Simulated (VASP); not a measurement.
# BaRhO3 (Pm-3m) in VASP: single point with PBEsol

Aim: the single point of BaRhO3 with PBEsol.

All numbers are computed with VASP 6.6.1; they aren't measurements. Logs are shortened: lines on timing, memory, paths and dates and some standing lists are left out, and cuts for length are marked.

### Step 1. The cell of the first run

It takes space group Pm-3m (No. 221, cubic). The conventional cell has a = 4.094 Å, b = 4.094 Å, c = 4.094 Å, α = 90.00°, β = 90.00°, γ = 90.00°. Within 3.8 Å of Ba (site symmetry m-3m) lie 12 O at 2.90 Å and 8 Rh at 3.55 Å. Rh (site symmetry m-3m) has 6 O at 2.05 Å within 2.7 Å. O (site symmetry 4/mmm) has 2 Rh at 2.05 Å within 2.7 Å.

### Step 2. Single point, PBEsol

INCAR

```
ALGO = Normal ; EDIFF = 1E-6
ENCUT = 600 ; GGA = PS
GGA_COMPAT = F ; ISIF = 2
ISMEAR = 1 ; LASPH = T
LCHARG = F ; LREAL = F
LWAVE = F ; NBANDS = 30
NELM = 120 ; PREC = Accurate
SIGMA = 0.1
```

KPOINTS

```
k-points
0
Gamma
  6 6 6
```

POSCAR

```
BaRhO3
1.0
    4.0944550000      0.0000000000      0.0000000000
    0.0000000000      4.0944550000      0.0000000000
    0.0000000000      0.0000000000      4.0944550000
Ba Rh O
1 1 3
Direct
    0.0000000000      0.0000000000      0.0000000000
    0.5000000000      0.5000000000      0.5000000000
    0.5000000000      0.0000000000      0.5000000000
    0.0000000000      0.5000000000      0.5000000000
    0.5000000000      0.5000000000      0.0000000000
```

Potentials or basis: VASP PAW PBE potentials, release 64 (Ba_sv, Rh_pv, O).

Command:

```sh
$ cat potpaw_PBE.64/Ba_sv/POTCAR potpaw_PBE.64/Rh_pv/POTCAR potpaw_PBE.64/O/POTCAR > POTCAR
$ mpirun -np 1 vasp_std > vasp.out
```

OUTCAR:

```text
EDIFF = 1E-6
   ENCUT = 600
   GGA = PS
   ISIF = 2
   ISMEAR = 1
   LASPH = T
   LREAL = F
   NELM = 120
   PREC = Accurate

 ion  position               nearest neighbor table
   1  0.000  0.000  0.000-   3 2.90   4 2.90   5 2.90   3 2.90   4 2.90   4 2.90   5 2.90   4 2.90
                             3 2.90   5 2.90   3 2.90   5 2.90   2 3.55   2 3.55   2 3.55   2 3.55
   2  0.500  0.500  0.500-   3 2.05   4 2.05   5 2.05   5 2.05   3 2.05   4 2.05   1 3.55   1 3.55
                             1 3.55   1 3.55   1 3.55   1 3.55   1 3.55   1 3.55
   3  0.500  0.000  0.500-   2 2.05   2 2.05   1 2.90   1 2.90   1 2.90   1 2.90
   4  0.000  0.500  0.500-   2 2.05   2 2.05   1 2.90   1 2.90   1 2.90   1 2.90
   5  0.500  0.500  0.000-   2 2.05   2 2.05   1 2.90   1 2.90   1 2.90   1 2.90

  LATTYP: Found a simple cubic cell.
 ALAT       =     4.0944550000

  Lattice vectors:

 A1 = (   4.0944550000,   0.0000000000,   0.0000000000)
 A2 = (   0.0000000000,   4.0944550000,   0.0000000000)
 A3 = (   0.0000000000,   0.0000000000,   4.0944550000)

Analysis of symmetry for initial positions (statically):
=====================================================================
 Subroutine PRICEL returns:
 Original cell was already a primitive cell.

 Routine SETGRP: Setting up the symmetry group for a
 simple cubic supercell.

 Subroutine GETGRP returns: Found 48 space group operations
 (whereof 48 operations were pure point group operations)
 out of a pool of 48 trial point group operations.

The static configuration has the point symmetry O_h .

Analysis of symmetry for dynamics (positions and initial velocities):
=====================================================================
 Subroutine PRICEL returns:
 Original cell was already a primitive cell.

 Routine SETGRP: Setting up the symmetry group for a
 simple cubic supercell.

 Subroutine GETGRP returns: Found 48 space group operations
 (whereof 48 operations were pure point group operations)
 out of a pool of 48 trial point group operations.

The dynamic configuration has the point symmetry O_h .

 Subroutine INISYM returns: Found 48 space group operations
 (whereof 48 operations are pure point group operations),
 and found     1 'primitive' translations

----------------------------------------------------------------------------------------

                                     Primitive cell

  volume of cell :      68.6417

  direct lattice vectors                    reciprocal lattice vectors
     4.094455000  0.000000000  0.000000000     0.244232749  0.000000000  0.000000000
     0.000000000  4.094455000  0.000000000     0.000000000  0.244232749  0.000000000
     0.000000000  0.000000000  4.094455000     0.000000000  0.000000000  0.244232749

  length of vectors
     4.094455000  4.094455000  4.094455000     0.244232749  0.244232749  0.244232749

  position of ions in fractional coordinates (direct lattice)
     0.000000000  0.000000000  0.000000000
     0.500000000  0.500000000  0.500000000
     0.500000000  0.000000000  0.500000000
     0.000000000  0.500000000  0.500000000
     0.500000000  0.500000000  0.000000000

  ion indices of the primitive-cell ions
   primitive index   ion index
                 1           1
                 2           2
                 3           3
                 4           4
                 5           5

----------------------------------------------------------------------------------------

 KPOINTS: k-points

Automatic generation of k-mesh.
 Grid dimensions read from file:
 generate k-points for:    6    6    6

 Generating k-lattice:

  Cartesian coordinates                     Fractional coordinates (reciprocal lattice)
     0.040705458  0.000000000  0.000000000     0.166666667  0.000000000  0.000000000
     0.000000000  0.040705458  0.000000000     0.000000000  0.166666667  0.000000000
     0.000000000  0.000000000  0.040705458     0.000000000  0.000000000  0.166666667

  Length of vectors
     0.040705458  0.040705458  0.040705458

  Shift w.r.t. Gamma in fractional coordinates (k-lattice)
     0.000000000  0.000000000  0.000000000

 Subroutine IBZKPT returns following result:
 ===========================================

 Found     20 irreducible k-points:

 Following reciprocal coordinates:
            Coordinates               Weight
  0.000000  0.000000  0.000000      1.000000
  0.166667  0.000000  0.000000      6.000000
  0.333333  0.000000  0.000000      6.000000
  0.500000  0.000000  0.000000      3.000000
  0.166667  0.166667  0.000000     12.000000
  0.333333  0.166667  0.000000     24.000000
[... 12 lines left out ...]
  0.500000  0.500000  0.333333      6.000000
  0.500000  0.500000  0.500000      1.000000
   k-points           NKPTS =     20   k-points in BZ     NKDIM =     20   number of bands    NBANDS=     30
   number of dos      NEDOS =    301   number of ions     NIONS =      5
   total plane-waves  NPLWV =  46656
   dimension x,y,z NGX =    36 NGY =   36 NGZ =   36
   dimension x,y,z NGXF=    72 NGYF=   72 NGZF=   72
   ions per type =               1   1   3
   NGX,Y,Z   is equivalent  to a cutoff of  14.62, 14.62, 14.62 a.u.
   NGXF,Y,Z  is equivalent  to a cutoff of  29.23, 29.23, 29.23 a.u.
 SYSTEM =  unknown system
   PREC   = accura    normal or accurate (medium, high low for compatibility)
   ISTART =      0    job   : 0-new  1-cont  2-samecut
   ICHARG =      2    charge: 1-file 2-atom 10-const
   ISPIN  =      1    spin polarized calculation?
   LNONCOLLINEAR =      F non collinear calculations
   LSORBIT =      F    spin-orbit coupling
   LASPH  =      T    aspherical Exc in radial PAW
   ENCUT  =  600.0 eV  44.10 Ry    6.64 a.u.   8.18  8.18  8.18*2*pi/ulx,y,z
   NELM   =    120;   NELMIN=  2; NELMDL= -5     # of ELM steps
   EDIFF  = 0.1E-05   stopping-criterion for ELM
   LREAL  =      F    real-space projection
   EDIFFG = 0.1E-04   stopping-criterion for IOM
   NSW    =      0    number of steps for IOM
   IBRION =     -1    ionic relax: 0-MD 1-quasi-New 2-CG
   NFREE  =      0    steps in history (QN), initial steepest desc. (CG)
   ISIF   =      2    stress and relaxation
   ISYM   =      2    0-nonsym 1-usesym 2-fastsym
   POTIM  = 0.5000    time-step for ionic-motion
   TEBEG  =    0.0;   TEEND  =   0.0 temperature during run
   PSTRESS=    0.0 pullay stress
   NELECT =      43.0000    total number of electrons
   NUPDOWN=      -1.0000    fix difference up-down
   EMIN   =  10.00;   EMAX   =-10.00  energy-range for DOS
   EFERMI =   0.00;   METHOD = LEGACY
   ISMEAR =     1;   SIGMA  =   0.10  broadening in eV -4-tet -1-fermi 0-gaus
   EFERMI_NEDOS =   21; number of points for ismear=-14 and -15
   IALGO  =     38    algorithm
   IMIX   =      4    mixing-type and parameters
     AMIX     =   0.40;   BMIX     =  1.00
     AMIX_MAG =   1.60;   BMIX_MAG =  1.00
  volume/ion in A,a.u.               =      13.73        92.64
  Fermi-wavevector in a.u.,A,eV,Ry     =   1.400774  2.647080 26.696931  1.962169
  Thomas-Fermi vector in A             =   2.523702
   LORBIT       =      0    0 simple, 1 ext, 2 COOP (PROOUT), +10 PAW based schemes
   GGA     = PS    functional components
   LHFCALC =     F    Hartree Fock is set to
   AEXX    =    0.0000 exact exchange contribution
   IVDW    =     0    specifies the selected vdW correction
   LEPSILON=     F    determine dielectric tensor
   LRPA    =     F    only Hartree local field effects (RPA)
 non-spin polarized calculation
 Methfessel and Paxton  Order N= 1 SIGMA  =   0.10
  energy-cutoff  :      600.00
  volume of cell :       68.64
 maximum number of plane-waves:      2320
 NGX is ok and might be reduce to    36
   NGX = 17   NGY = 17   NGZ = 17

 number of electron      42.9999986 magnetization

 Free energy of the ion-electron system (eV)
  ---------------------------------------------------
  ext. energy  EPLUGINS =         0.00000000
  ---------------------------------------------------
  free energy    TOTEN  =       -33.77145111 eV

  energy without entropy =      -33.76305556  energy(sigma->0) =      -33.76865260

 E-fermi :   4.2645     XC(G=0): -11.4556

 val. band max:        4.2612663982   @ k =   0.5000   0.3333   0.1667
 cond. band min:       4.2658391809   @ k =   0.5000   0.1667   0.0000
 fundamental gap:      0.0045727827
 Fermi energy:         4.2645461083

 k-point     1 :       0.0000    0.0000    0.0000
  band No.  band energies     occupation
      1     -43.1013      2.00000
      2     -43.1013      2.00000
      3     -43.1013      2.00000
      4     -21.4893      2.00000
      5     -13.6844      2.00000
      6     -13.0035      2.00000
[... 22 lines left out ...]
     29      11.5355      0.00000
     30      11.5355      0.00000

 k-point     2 :       0.1667    0.0000    0.0000
  band No.  band energies     occupation
      1     -43.1027      2.00000
      2     -43.1012      2.00000
      3     -43.1012      2.00000
      4     -21.4684      2.00000
      5     -13.6823      2.00000
      6     -12.9965      2.00000
[... 22 lines left out ...]
     29      11.8021      0.00000
     30      11.8021      0.00000

 k-point     3 :       0.3333    0.0000    0.0000
  band No.  band energies     occupation
      1     -43.1057      2.00000
      2     -43.1011      2.00000
      3     -43.1011      2.00000
      4     -21.4260      2.00000
      5     -13.7400      2.00000
      6     -12.9826      2.00000
[... 22 lines left out ...]
     29      12.2950      0.00000
     30      12.2950      0.00000

 k-point     4 :       0.5000    0.0000    0.0000
  band No.  band energies     occupation
      1     -43.1071      2.00000
      2     -43.1010      2.00000
      3     -43.1010      2.00000
      4     -21.4045      2.00000
      5     -13.7895      2.00000
      6     -12.9755      2.00000
[... 22 lines left out ...]
     29      12.5172      0.00000
     30      13.6483      0.00000

 k-point     5 :       0.1667    0.1667    0.0000
  band No.  band energies     occupation
      1     -43.1027      2.00000
      2     -43.1027      2.00000
      3     -43.1011      2.00000
      4     -21.4489      2.00000
      5     -13.6518      2.00000
      6     -12.9901      2.00000
[... 22 lines left out ...]
     29      11.8342      0.00000
     30      12.0751      0.00000
[... 394 lines left out ...]
     29      12.2337      0.00000
     30      14.9419      0.00000

 k-point    18 :       0.5000    0.3333    0.3333
  band No.  band energies     occupation
      1     -43.1067      2.00000
      2     -43.1052      2.00000
      3     -43.1051      2.00000
      4     -21.3191      2.00000
      5     -13.0884      2.00000
      6     -12.8586      2.00000
[... 22 lines left out ...]
     29      12.9895      0.00000
     30      15.2970      0.00000

 k-point    19 :       0.5000    0.5000    0.3333
  band No.  band energies     occupation
      1     -43.1066      2.00000
      2     -43.1066      2.00000
      3     -43.1051      2.00000
      4     -21.3057      2.00000
      5     -12.9418      2.00000
      6     -12.8455      2.00000
[... 22 lines left out ...]
     29      13.4110      0.00000
     30      15.2535      0.00000

 k-point    20 :       0.5000    0.5000    0.5000
  band No.  band energies     occupation
      1     -43.1065      2.00000
      2     -43.1065      2.00000
      3     -43.1065      2.00000
      4     -21.2931      2.00000
      5     -12.8113      2.00000
      6     -12.8113      2.00000
[... 22 lines left out ...]
     29      13.2789      0.00000
     30      15.0603      0.00000

------------------------ aborting loop because EDIFF is reached ----------------------------------------

  FORCE on cell =-STRESS in cart. coord.  units (eV):
  Direction    XX          YY          ZZ          XY          YZ          ZX
  --------------------------------------------------------------------------------------
  -------------------------------------------------------------------------------------
  Total       -4.2044277     -4.2044277     -4.2044277     -0.0000000      0.0000000     -0.0000000
  in kB      -98.1361834    -98.1361834    -98.1361834     -0.0000000      0.0000000     -0.0000000
  external PRESSURE =     -98.1361834 kB  Pullay stress =       0.0000000 kB

 VOLUME and BASIS-vectors are now :
 -----------------------------------------------------------------------------
  energy-cutoff  :      600.00
  volume of cell :       68.64
      direct lattice vectors                 reciprocal lattice vectors
     4.094455000  0.000000000  0.000000000     0.244232749  0.000000000  0.000000000
     0.000000000  4.094455000  0.000000000     0.000000000  0.244232749  0.000000000
     0.000000000  0.000000000  4.094455000     0.000000000  0.000000000  0.244232749

 POSITION                                       TOTAL-FORCE (eV/Angst)
 -----------------------------------------------------------------------------------
      0.00000      0.00000      0.00000         0.000000      0.000000      0.000000
      2.04723      2.04723      2.04723         0.000000      0.000000      0.000000
      2.04723      0.00000      2.04723         0.000000      0.000000      0.000000
      0.00000      2.04723      2.04723         0.000000      0.000000      0.000000
      2.04723      2.04723      0.00000         0.000000      0.000000      0.000000
 -----------------------------------------------------------------------------------
    total drift:                                0.000000      0.000000      0.000000

  FREE ENERGIE OF THE ION-ELECTRON SYSTEM (eV)
  ---------------------------------------------------
  free  energy   TOTEN  =       -33.7714511131 eV

  energy  without entropy=      -33.7630555614  energy(sigma->0) =      -33.76865260
```

Run time: 81 s. Hardware: 1 thread of AMD EPYC 7R43 (Zen 3), shared host; peak memory 0.19 GiB.

What came out:

| Property | Result |
| --- | --- |
| Free energy | -33.7715 eV |
| Pressure | -9.8 GPa |
| Band gap on the k mesh | zero (an odd number of electrons rules out a gap without spin polarisation) |

Caveat: the cell stands under tension; the PAW data sets were made with another functional, which shifts forces and pressure a little; spin-orbit coupling is left out, which moves the levels of the heavy elements; an odd number of electrons without spin polarisation forces a metal; a magnetic or distorted state may lie lower.
